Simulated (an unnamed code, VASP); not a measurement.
# SnP in two plane-wave programs

One calculation is typed for both programs; each brings its own data sets. How far apart do they land? The cell is taken from a series of runs on this material, whose earlier steps may have relaxed, scaled, displaced or heated it; both programs get it as it stands.

Main program and level: unnamed code; plane waves, with VASP 6.6.1 beside it; PBEsol.

### Step 1. Set-up

The structure is cubic, space group Fm-3m (No. 225). The conventional cell has a = 5.513 Å, b = 5.513 Å, c = 5.513 Å, α = 90.00°, β = 90.00°, γ = 90.00°. Sn has 6 P at 2.76 Å nearest. Nearest to P lie 6 Sn at 2.76 Å. Farther neighbours are not listed.

### Step 2. The unnamed code: zone-centre phonons, PBEsol

The unnamed code runs on its PAW soft_1 files.

Second derivatives magnify differences that forces hide, and they need a tight electronic threshold.

Input file input.yaml:

```yaml
crystal:
  lattice:
    - [0.0, 2.7566101466, 2.7566101466]
    - [2.7566101466, 0.0, 2.7566101466]
    - [2.7566101466, 2.7566101466, 0.0]
  atoms:
    - { symbol: Sn, position: [0.5, 0.5, 0.5] }
    - { symbol: P, position: [0.0, 0.0, 0.0] }
kpoints:
  mp_grid: { grid: [16, 16, 16] }
hamiltonian:
  xc: pbesol
  pseudopotentials: { kind: paw, paw: { folder: soft_1 }, xc_functional: pbe }
scf:
  occupations: { method: methfessel_paxton, width: 0.2 }
output:
  eigenvalues: true
phonons:
  method: dfpt
```

On the command line:

```
> dft run input.yaml --threads 4 --pin off --max-ram 10240MiB --backend cpu --events-out ev --progress --plain --runs-dir out
```

Numbers of over 12 decimals in the logs are rounded to 6 here.

The program printed:

```text
Engine: dft, aarch64-unknown-linux-gnu
Pseudopotentials: kind: paw
Pseudopotential: Sn, paw, valence charge 14, recommended cutoff 420 eV (normal), soft_1/Sn.paw
Pseudopotential: P, paw, valence charge 5, recommended cutoff 420 eV (normal), soft_1/P.paw
Functional definition: PBEsol
  exchange = pbesol_x
  correlation = pbesol_c
Crystal: 2 atoms, lattice volume = 41.894 Å³
Basis set: ecut = 420 eV, 869 PW (Γ), exchange–correlation on 54×54×54 points (8 copies of the dense FFT grid, shifted against one another)
Bands: 14, of which v1, the nominal top of the filled ones, is band 10 counted from 1 (9 counted from 0)
Symmetry: 48 space group operations
k-points: 349 of 4096 (irreducible under 8 space group operations, time reversal used)
Non-local potential: Sn, projectors of the file, l = 0: 2, l = 1: 2, l = 2: 2, l = 3: 1
Non-local potential: P, projectors of the file, l = 0: 2, l = 1: 2, l = 2: 1
PAW form: soft (Blöchl's): semilocal exchange-correlation on the pseudo side does not see the compensation charge
PAW frozen core: Sn, regenerated for the run's functional, and the local potential with it (the file was generated under x = pbe(κ = 0.804, μ = 0.219515), c = pbe(β = 0.066725))
PAW frozen core: P, regenerated for the run's functional, and the local potential with it (the file was generated under x = pbe(κ = 0.804, μ = 0.219515), c = pbe(β = 0.066725))
PAW one-centre angular grid: Sn, 590 points (default); XC on 64 Gauss nodes
PAW one-centre angular grid: P, 110 points (default); XC on 64 Gauss nodes
Initial density: superposition of atomic densities (chi_scale 0.1, normalization cell, long waves kept (reshape's long-wave potential 0.00 eV rms))
Initial wavefunctions: pseudopotential atomic-orbital guess
Functional: x = pbesol(κ = 0.804, μ = 0.123457), c = pbesol(β = 0.046)
SCF iter   1: F=—  HF=-6690.118778 eV  |F-HF|=—  |Δ(HF+E_count)|=         —  Δρ=2.39e-2  dr2=3.63e-1  ethr=3.10e-3  ⟨swp⟩=5.9  Hψ=30755  notcnv=0
preconditioner: auto → Kerker (q_TF=auto, 2.391 Å⁻¹)  [metal: Δε(μ)=0.084 eV  Ē_g=18.104 eV  σ=0.200 eV  W_gap=0.34  n_scr=14 (ndim 8)  ℏωp=25.0 eV  f_vac=0.000  D(μ)=0.76/eV (n_scr^D=0)]
SCF iter   2: F=—  HF=-6690.042680 eV  |F-HF|=—  |Δ(HF+E_count)|=   7.61e-2  S|Δr|=    0.00e0  Δρ=1.43e-2  dr2=1.11e-1  ethr=1.91e-3  ⟨swp⟩=1.5  Hψ=8023  notcnv=0  defer=19
SCF iter   3: F=—  HF=-6690.018841 eV  |F-HF|=—  |Δ(HF+E_count)|=   2.38e-2  S|Δr|=    0.00e0  Δρ=2.58e-3  dr2=2.42e-3  ethr=5.82e-4  ⟨swp⟩=2.1  Hψ=5622  notcnv=0  defer=19
SCF iter   4: F=—  HF=-6690.019486 eV  |F-HF|=—  |Δ(HF+E_count)|=   6.45e-4  S|Δr|=    0.00e0  Δρ=4.69e-4  dr2=1.26e-4  ethr=1.27e-5  ⟨swp⟩=2.3  Hψ=6801  notcnv=0  defer=19
SCF iter   5: F=—  HF=-6690.019518 eV  |F-HF|=—  |Δ(HF+E_count)|=   3.18e-5  S|Δr|=    0.00e0  Δρ=1.23e-4  dr2=8.81e-6  ethr=6.63e-7  ⟨swp⟩=2.6  Hψ=7295  notcnv=0  defer=19
SCF iter   6: F=—  HF=-6690.019518 eV  |F-HF|=—  |Δ(HF+E_count)|=   3.77e-8  S|Δr|=    0.00e0  Δρ=2.78e-5  dr2=3.97e-7  ethr=4.64e-8  ⟨swp⟩=2.8  Hψ=8258  notcnv=0  defer=19
SCF iter   7: F=—  HF=-6690.019518 eV  |F-HF|=—  |Δ(HF+E_count)|=   3.46e-7  S|Δr|=    0.00e0  Δρ=7.26e-6  dr2=1.78e-8  ethr=2.09e-9  ⟨swp⟩=2.0  Hψ=8198  notcnv=0  defer=29
SCF iter   8: F=—  HF=-6690.019518 eV  |F-HF|=—  |Δ(HF+E_count)|=   8.40e-9  S|Δr|=    0.00e0  Δρ=1.04e-6  dr2=2.66e-10  ethr=9.37e-11  ⟨swp⟩=2.0  Hψ=7995  notcnv=0  defer=30
SCF iter   9: F=-6690.019518 eV  HF=-6690.019518 eV  |F-HF|=0.00e0  |Δ(HF+E_count)|=  1.66e-10  S|Δr|=    0.00e0  Δρ=1.08e-7  dr2=5.31e-12  ethr=1.00e-12  ⟨swp⟩=7.0  Hψ=31485  notcnv=0
SCF 1 converged in 9 iterations: F = -6690.019518 eV  dr2 = 5.31e-12
  greatest PAW one-centre occupation: 0.992 electrons in one spin orbital (limit 2), on the Sn atom at site 0 (counted from 0), in its partial waves of l = 2
DFPT response loops at Γ: preconditioner auto → Kerker (q_TF=auto, 2.391 Å⁻¹) (partly filled bands, converged f_vac=0.000); β = 1.00, the filter's whole step (`scf.mixing.beta` (0.50) is not read by the response loops under this deck's `scf.mixing.preconditioner`; to damp them name `kerker` or `kerker_dos`, under which they read `scf.mixing.beta`, and type it under 1.00, their step now; both keys bind the ground state too); Broyden in place of MSR1
SCF converged after 9 iterations
Stability not checked: this state was not tested for a lower state beside it, because cold or Methfessel-Paxton smearing, or corrected tetrahedra, fill the levels in a way that the test cannot read (fill_not_monotonic; see scf.lower_state_search)
Free energy (F): -6690.019518 eV
Harris-Foulkes:  -6690.019518 eV  (|F-HF|=0.00e0)
Internal energy: -6690.019373 eV  (E = F + TS)
E sigma→0 (E₀):  -6690.019482 eV
Entropy (-TS):   -0.000145 eV (-0.073 meV/atom)
Fermi energy:    10.565008 eV
--- Per-component energies (eV) ---
  E_band       = -63.253617
  E_kinetic    = 236.421654
  E_local      = -1089.031345  (includes V_loc(G=0)·N_el)
  E_nonlocal   = 179.717226
  E_hartree    = 541.481951
  E_xc         = -197.130524
  E_vxc        = -141.867387  (∫ρ·V_xc dr)
  E_paw        = -4839.346069  (= ΣΔE_a)
  E_vpaw       = -331.457885  (= ΣTr[D̂ρ^β])
  E_aug_tail   = 0.000292  (compensation charges beyond the density's cutoff)
  E_ewald      = -1522.463493
  E_core_change = 0.330936  (= ΣΔE_core)
  E_smearing   = -0.000145  (= −TS)
  E_closure    = -0.000000  (closes the sum)
  Σ components = -6690.019518   (vs F -6690.019518, Δ=0.00e0)
--- Band table (eV; the first three rows and the last of 349) ---
  k-point 0: bands = [... 6 lower, 8.9695, 9.2574, 9.2574, 9.2574, 16.2548, 16.2548, 16.2548, 16.6643]
  k-point 1: bands = [... 6 lower, 8.0873, 9.2611, 9.2611, 10.0389, 15.8072, 16.0277, 16.0277, 16.5381]
  k-point 2: bands = [... 6 lower, 7.0202, 9.2751, 9.2751, 10.7911, 15.1868, 15.2402, 15.2402, 16.7783]
  k-point 348: bands = [... 6 lower, 3.3847, 5.3347, 5.3347, 11.4276, 13.0458, 16.1900, 16.1900, 19.9712]
--- Phonons (Γ-DFPT): 2 representative perturbations + reference, on 349 of 4096 k-points (Σ response iterations 5) ---
  k mesh reduced under 8 symmetry operations, with k and −k counted as one. Each operation leaves every solved perturbation unchanged. A smaller set is not used because it would not reduce the number of displacements times k-points to solve
  ASR residual: 7.218e-5 → 0.000e0 eV/Å²; symmetrization residual: 2.807e-6 eV/Å²
  ASR residual per site (eV/Å²): 7.22e-5 6.04e-5
  Γ frequencies (cm⁻¹): 0.00 0.00 0.00 140.98 140.98 140.98
  non-analytic LO–TO correction: not included (Born effective charges unavailable; polar crystals: no LO–TO splitting at Γ)
```

Elapsed: 15 s, on 4 threads of Arm Neoverse V1, shared host; peak memory 0.82 GiB.

The column dr2 measures how far the density is from self-consistency, as an energy; F and HF (Harris–Foulkes) agree once it is small.

### Step 3. VASP: zone-centre phonons, PBEsol

The same cell, functional, mesh and smearing now go to VASP, with its own data sets.

Lines of VASP's logs that name or quote its potential files are left out.

Input file INCAR:

```
SYSTEM = SnP
PREC = Accurate
ENCUT = 500
EDIFF = 1E-08
NELM = 120
ISMEAR = 1
SIGMA = 0.2
LREAL = .FALSE.
ALGO = Normal
GGA = PS
NBANDS = 15
LORBIT = 11
LWAVE = .FALSE.
LCHARG = .FALSE.
ISIF = 2
IBRION = 8
LASPH = .TRUE.
GGA_COMPAT = .FALSE.
KPAR = 2
```

Input file POSCAR:

```
SnP
1.0
    0.0000000000      2.7566101466      2.7566101466
    2.7566101466      0.0000000000      2.7566101466
    2.7566101466      2.7566101466      0.0000000000
Sn P
1 1
Direct
    0.5000000000      0.5000000000      0.5000000000
    0.0000000000      0.0000000000      0.0000000000
```

Input file KPOINTS:

```
Automatic mesh
0
Gamma
16 16 16
0 0 0
```

PAW data sets: Sn_d and P (PBE family, release 64).

On the command line:

```
> mpirun -np 2 vasp_std
```

The program printed:

```text
[banner, memory and clock lines left out]
running    2 mpi-ranks, on    1 nodes
 distrk:  each k-point on    1 cores,    2 groups
 distr:  one band on    1 cores,    1 groups

 POSCAR found type information on POSCAR SnP
 POSCAR found :  2 types and       2 ions
|                                                                             |
|               ----> ADVICE to this user running VASP <----                  |
|                                                                             |
|     You enforced a specific xc type in the INCAR file but a different       |
|     [... a line on the potential file left out ...]
|     I HOPE YOU KNOW WHAT YOU ARE DOING!                                     |
|                                                                             |

 LDA part: xc-table for (Slater+PW92), standard interpolation
 POSCAR, INCAR and KPOINTS ok, starting setup
 FFT: planning ... GRIDC
 FFT: planning ... GRID_SOFT
 FFT: planning ... GRID
 WAVECAR not read
 entering main loop
       N       E                     dE             d eps       ncg     rms          rms(c)
DAV:   1     0.106856069816E+03    0.10686E+03   -0.92987E+03  4476   0.162E+03
DAV:   2    -0.202737850648E+01   -0.10888E+03   -0.10603E+03  4700   0.367E+02
DAV:   3    -0.101390247872E+02   -0.81116E+01   -0.80432E+01  5596   0.838E+01
DAV:   4    -0.103094300209E+02   -0.17041E+00   -0.17033E+00  5127   0.132E+01
DAV:   5    -0.103145173607E+02   -0.50873E-02   -0.50871E-02  6045   0.224E+00    0.387E+00
DAV:   6    -0.101519120784E+02    0.16261E+00   -0.31944E-01  6621   0.609E+00    0.236E+00
DAV:   7    -0.101407387058E+02    0.11173E-01   -0.64553E-02  5960   0.198E+00    0.936E-01
DAV:   8    -0.101390585584E+02    0.16801E-02   -0.60087E-03  5486   0.834E-01    0.980E-02
DAV:   9    -0.101390065298E+02    0.52029E-04   -0.48841E-04  6383   0.255E-01    0.650E-02
DAV:  10    -0.101390137840E+02   -0.72542E-05   -0.44583E-05  5204   0.490E-02    0.223E-02
DAV:  11    -0.101390148301E+02   -0.10462E-05   -0.88268E-06  6584   0.300E-02    0.632E-03
DAV:  12    -0.101390148167E+02    0.13466E-07   -0.66673E-07  5603   0.894E-03    0.274E-03
DAV:  13    -0.101390148203E+02   -0.35702E-08   -0.24855E-08  5077   0.174E-03
   1 F= -.10139015E+02 E0= -.10138968E+02  d E =-.141420E-03
 Linear response reoptimize wavefunctions to high precision
DAV:   1    -0.101390147885E+02    0.31787E-07   -0.22184E-08  5589   0.155E-03
DAV:   2    -0.101390147886E+02   -0.92314E-10   -0.83127E-10  3513   0.214E-04
 Linear response DOF=           2
 Linear response progress:
  Degree of freedom:   1/  2
       N       E                     dE             d eps       ncg     rms          rms(c)
RMM:   1    -0.210615381110E+00   -0.21062E+00    0.60855E-01 12585   0.124E+01
RMM:   2    -0.216337492150E+00   -0.57221E-02   -0.12230E-02 18622   0.102E+00    0.706E-02
RMM:   3    -0.216345828035E+00   -0.83359E-05   -0.99411E-04 19678   0.264E-01    0.374E-02
RMM:   4    -0.216173547787E+00    0.17228E-03   -0.66057E-05 20541   0.754E-02    0.104E-02
RMM:   5    -0.216140077217E+00    0.33471E-04   -0.95926E-06 20716   0.234E-02    0.319E-03
RMM:   6    -0.216135912293E+00    0.41649E-05   -0.18365E-06 21159   0.811E-03    0.112E-03
RMM:   7    -0.216136180850E+00   -0.26856E-06   -0.21280E-07 21293   0.307E-03    0.107E-03
RMM:   8    -0.216135498452E+00    0.68240E-06    0.16590E-07 20962   0.130E-03    0.228E-04
RMM:   9    -0.216134512068E+00    0.98638E-06    0.77777E-07 21058   0.652E-04    0.842E-05
RMM:  10    -0.216134608275E+00   -0.96206E-07    0.73715E-07 22651   0.319E-04    0.425E-05
RMM:  11    -0.216134534109E+00    0.74166E-07    0.45854E-07 22095   0.173E-04    0.211E-05
RMM:  12    -0.216134435475E+00    0.98634E-07    0.24373E-07 21821   0.105E-04    0.141E-05
RMM:  13    -0.216134377249E+00    0.58226E-07    0.12814E-07 21970   0.700E-05    0.696E-06
RMM:  14    -0.216134302287E+00    0.74962E-07    0.58808E-08 21474   0.537E-05    0.513E-06
RMM:  15    -0.216134315463E+00   -0.13176E-07    0.34140E-08 20819   0.429E-05    0.184E-06
RMM:  16    -0.216134311578E+00    0.38849E-08    0.23164E-08 15067   0.375E-05    0.176E-06
 first order change of Fermi-energy  -0.23530E-03
 force on displaced ion       1 direction 1 :  -1.793   0.000   0.000
 Linear response progress:
  Degree of freedom:   2/  2
       N       E                     dE             d eps       ncg     rms          rms(c)
RMM:   1    -0.480158113963E-01   -0.48016E-01    0.30094E-02 22304   0.126E+00
RMM:   2    -0.466377596278E-01    0.13781E-02   -0.17446E-03 19187   0.254E-01    0.848E-02
RMM:   3    -0.468734753893E-01   -0.23572E-03   -0.15114E-04 19570   0.721E-02    0.410E-02
RMM:   4    -0.471504657579E-01   -0.27699E-03   -0.41313E-05 19584   0.366E-02    0.953E-03
RMM:   5    -0.471795951769E-01   -0.29129E-04   -0.32476E-06 20092   0.116E-02    0.427E-03
RMM:   6    -0.471725467992E-01    0.70484E-05   -0.59523E-08 20103   0.248E-03    0.281E-03
RMM:   7    -0.471706127804E-01    0.19340E-05    0.27925E-08 19903   0.779E-04    0.329E-04
RMM:   8    -0.471709621149E-01   -0.34933E-06    0.97500E-08 20778   0.216E-04    0.737E-05
RMM:   9    -0.471707745092E-01    0.18761E-06    0.17895E-07 20901   0.104E-04    0.189E-05
RMM:  10    -0.471708134997E-01   -0.38991E-07   -0.78626E-08 21785   0.376E-05    0.113E-05
RMM:  11    -0.471708091202E-01    0.43794E-08    0.21727E-09 20495   0.229E-05    0.219E-06
 first order change of Fermi-energy   0.56642E-03
 force on displaced ion       2 direction 1 :  -1.770   0.000   0.000
 Linear response finished
```

From OUTCAR (step 3):

```text
ion  position               nearest neighbor table
   1  0.500  0.500  0.500-   2 2.76   2 2.76   2 2.76   2 2.76   2 2.76   2 2.76
   2  0.000  0.000  0.000-   1 2.76   1 2.76   1 2.76   1 2.76   1 2.76   1 2.76

  LATTYP: Found a face centered cubic cell.
 ALAT       =     5.5132202932

 Subroutine GETGRP returns: Found 48 space group operations
 (whereof 48 operations were pure point group operations)

The static configuration has the point symmetry O_h .

 Found    145 irreducible k-points:

   k-points           NKPTS =    145   k-points in BZ     NKDIM =    145   number of bands    NBANDS=     15

   dimension x,y,z NGX =    28 NGY =   28 NGZ =   28
   dimension x,y,z NGXF=    56 NGYF=   56 NGZF=   56

   ENCUT  =  500.0 eV  36.75 Ry    6.06 a.u.   7.11  7.11  7.11*2*pi/ulx,y,z

   NELECT =      19.0000    total number of electrons

 k-points in reciprocal lattice and weights: Automatic mesh
   0.00000000  0.00000000  0.00000000       0.000
   0.06250000  0.00000000  0.00000000       0.002
   0.12500000  0.00000000  0.00000000       0.002
   0.18750000  0.00000000  0.00000000       0.002
   0.25000000  0.00000000  0.00000000       0.002
   0.31250000  0.00000000  0.00000000       0.002
   0.37500000  0.00000000  0.00000000       0.002
   0.43750000  0.00000000  0.00000000       0.002
   0.50000000  0.00000000  0.00000000       0.001
[...]
-0.31250000  0.50000000  0.18750000       0.003
  -0.25000000  0.50000000  0.25000000       0.001

 average (electrostatic) potential at core
       1 -98.5842       2 -80.3232

  Total       -0.0004594     -0.0004594     -0.0004594      0.0000000      0.0000000      0.0000000
  in kB       -0.0175705     -0.0175705     -0.0175705      0.0000000      0.0000000      0.0000000
  external PRESSURE =      -0.0175705 kB  Pullay stress =       0.0000000 kB

  energy-cutoff  :      500.00
  volume of cell :       41.89
      direct lattice vectors                 reciprocal lattice vectors
     0.000000000  2.756610147  2.756610147    -0.181382195  0.181382195  0.181382195
     2.756610147  0.000000000  2.756610147     0.181382195 -0.181382195  0.181382195
     2.756610147  2.756610147  0.000000000     0.181382195  0.181382195 -0.181382195

 POSITION                                       TOTAL-FORCE (eV/Angst)
 -----------------------------------------------------------------------------------
      2.75661      2.75661      2.75661        -0.000000     -0.000000     -0.000000
      0.00000      0.00000      0.00000         0.000000      0.000000      0.000000
 -----------------------------------------------------------------------------------
    total drift:                                0.000000      0.000000      0.000000

 Eigenvectors and eigenvalues of the dynamical matrix
 ----------------------------------------------------

   1 f  =    4.202565 THz    26.405493 2PiTHz  140.182469 cm-1    17.380403 meV
             X         Y         Z           dx          dy          dz
      2.756610  2.756610  2.756610     0.000000   -0.059002   -0.453422
      0.000000  0.000000  0.000000     0.000000    0.114760    0.881906

   2 f  =    4.202565 THz    26.405493 2PiTHz  140.182469 cm-1    17.380403 meV
             X         Y         Z           dx          dy          dz
      2.756610  2.756610  2.756610    -0.457245   -0.000000    0.000000
      0.000000  0.000000  0.000000     0.889341   -0.000000    0.000000

   3 f  =    4.202565 THz    26.405493 2PiTHz  140.182469 cm-1    17.380403 meV
             X         Y         Z           dx          dy          dz
      2.756610  2.756610  2.756610     0.000000   -0.453422    0.059002
      0.000000  0.000000  0.000000     0.000000    0.881906   -0.114760

   4 f/i=    0.011097 THz     0.069727 2PiTHz    0.370169 cm-1     0.045895 meV
             X         Y         Z           dx          dy          dz
      2.756610  2.756610  2.756610     0.693816   -0.553354    0.057846
      0.000000  0.000000  0.000000     0.356718   -0.284501    0.029741

   5 f/i=    0.011097 THz     0.069727 2PiTHz    0.370169 cm-1     0.045895 meV
             X         Y         Z           dx          dy          dz
      2.756610  2.756610  2.756610     0.000000    0.092465    0.884521
      0.000000  0.000000  0.000000     0.000000    0.047540    0.454767

   6 f/i=    0.011097 THz     0.069727 2PiTHz    0.370169 cm-1     0.045895 meV
             X         Y         Z           dx          dy          dz
      2.756610  2.756610  2.756610    -0.556369   -0.690056    0.072136
      0.000000  0.000000  0.000000    -0.286051   -0.354785    0.037088

 ELASTIC MODULI CONTR FROM IONIC RELAXATION (kBar)
 Direction    XX          YY          ZZ          XY          YZ          ZX
 --------------------------------------------------------------------------------
 XX           0.0000      0.0000      0.0000      0.0000      0.0000      0.0000
 YY           0.0000      0.0000      0.0000      0.0000      0.0000      0.0000
 ZZ           0.0000      0.0000      0.0000      0.0000      0.0000      0.0000
 XY           0.0000      0.0000      0.0000      0.0000      0.0000      0.0000
 YZ           0.0000      0.0000      0.0000      0.0000      0.0000      0.0000
 ZX           0.0000      0.0000      0.0000      0.0000      0.0000      0.0000
 --------------------------------------------------------------------------------
```

### Step 4. Differences

Known differences besides the potentials themselves: the cutoff is 420 eV in the unnamed code and 500 eV in VASP; the unnamed code makes its cores anew for this functional, VASP keeps those of its PBE data sets. Total energies have different zeros and are not compared.

Both answers:

| quantity | unnamed code | VASP | difference |
| --- | --- | --- | --- |
| optical mode 1 to 3 (cm⁻¹) | 141.0 | 140.2 | +0.57 % |

Modes are paired by rising frequency, not by their patterns, so a pair may set unlike modes beside each other; they are those without the splitting of longitudinal modes.

### Step 5. Summary of results

* r.m.s. difference of the optical zone-centre modes, each program's sorted by frequency (zone-centre phonons, PBEsol): 0.80 cm⁻¹
* difference in optical mode 1 to 3 (zone-centre phonons, PBEsol): +0.6 %

In words: The r.m.s. difference of the optical zone-centre modes, each program's sorted by frequency is 0.80 cm⁻¹ (zone-centre phonons, PBEsol). Among the rows given in per cent, the largest difference of the zone-centre phonons, PBEsol pair is in optical mode 1 to 3, +0.6 %. 1 further pair of this series is not shown here. How closely two codes agree says nothing of how well the functional describes the real material.

[Lines on the potential files, build, host, timing and source positions are cut from VASP's logs without a mark.]

[Logs are printed without paths, hosts, clocks, repeated set-up lines and the standing remarks that a program may print on its own settings, such as how far it seeks lower states.]

[Hosts, paths, dates, database ids (printed as entryN), source tags and the programs' standing remarks are cut or masked in the printed files.]

[VASP runs that did not converge can be left out without a line of their own.]
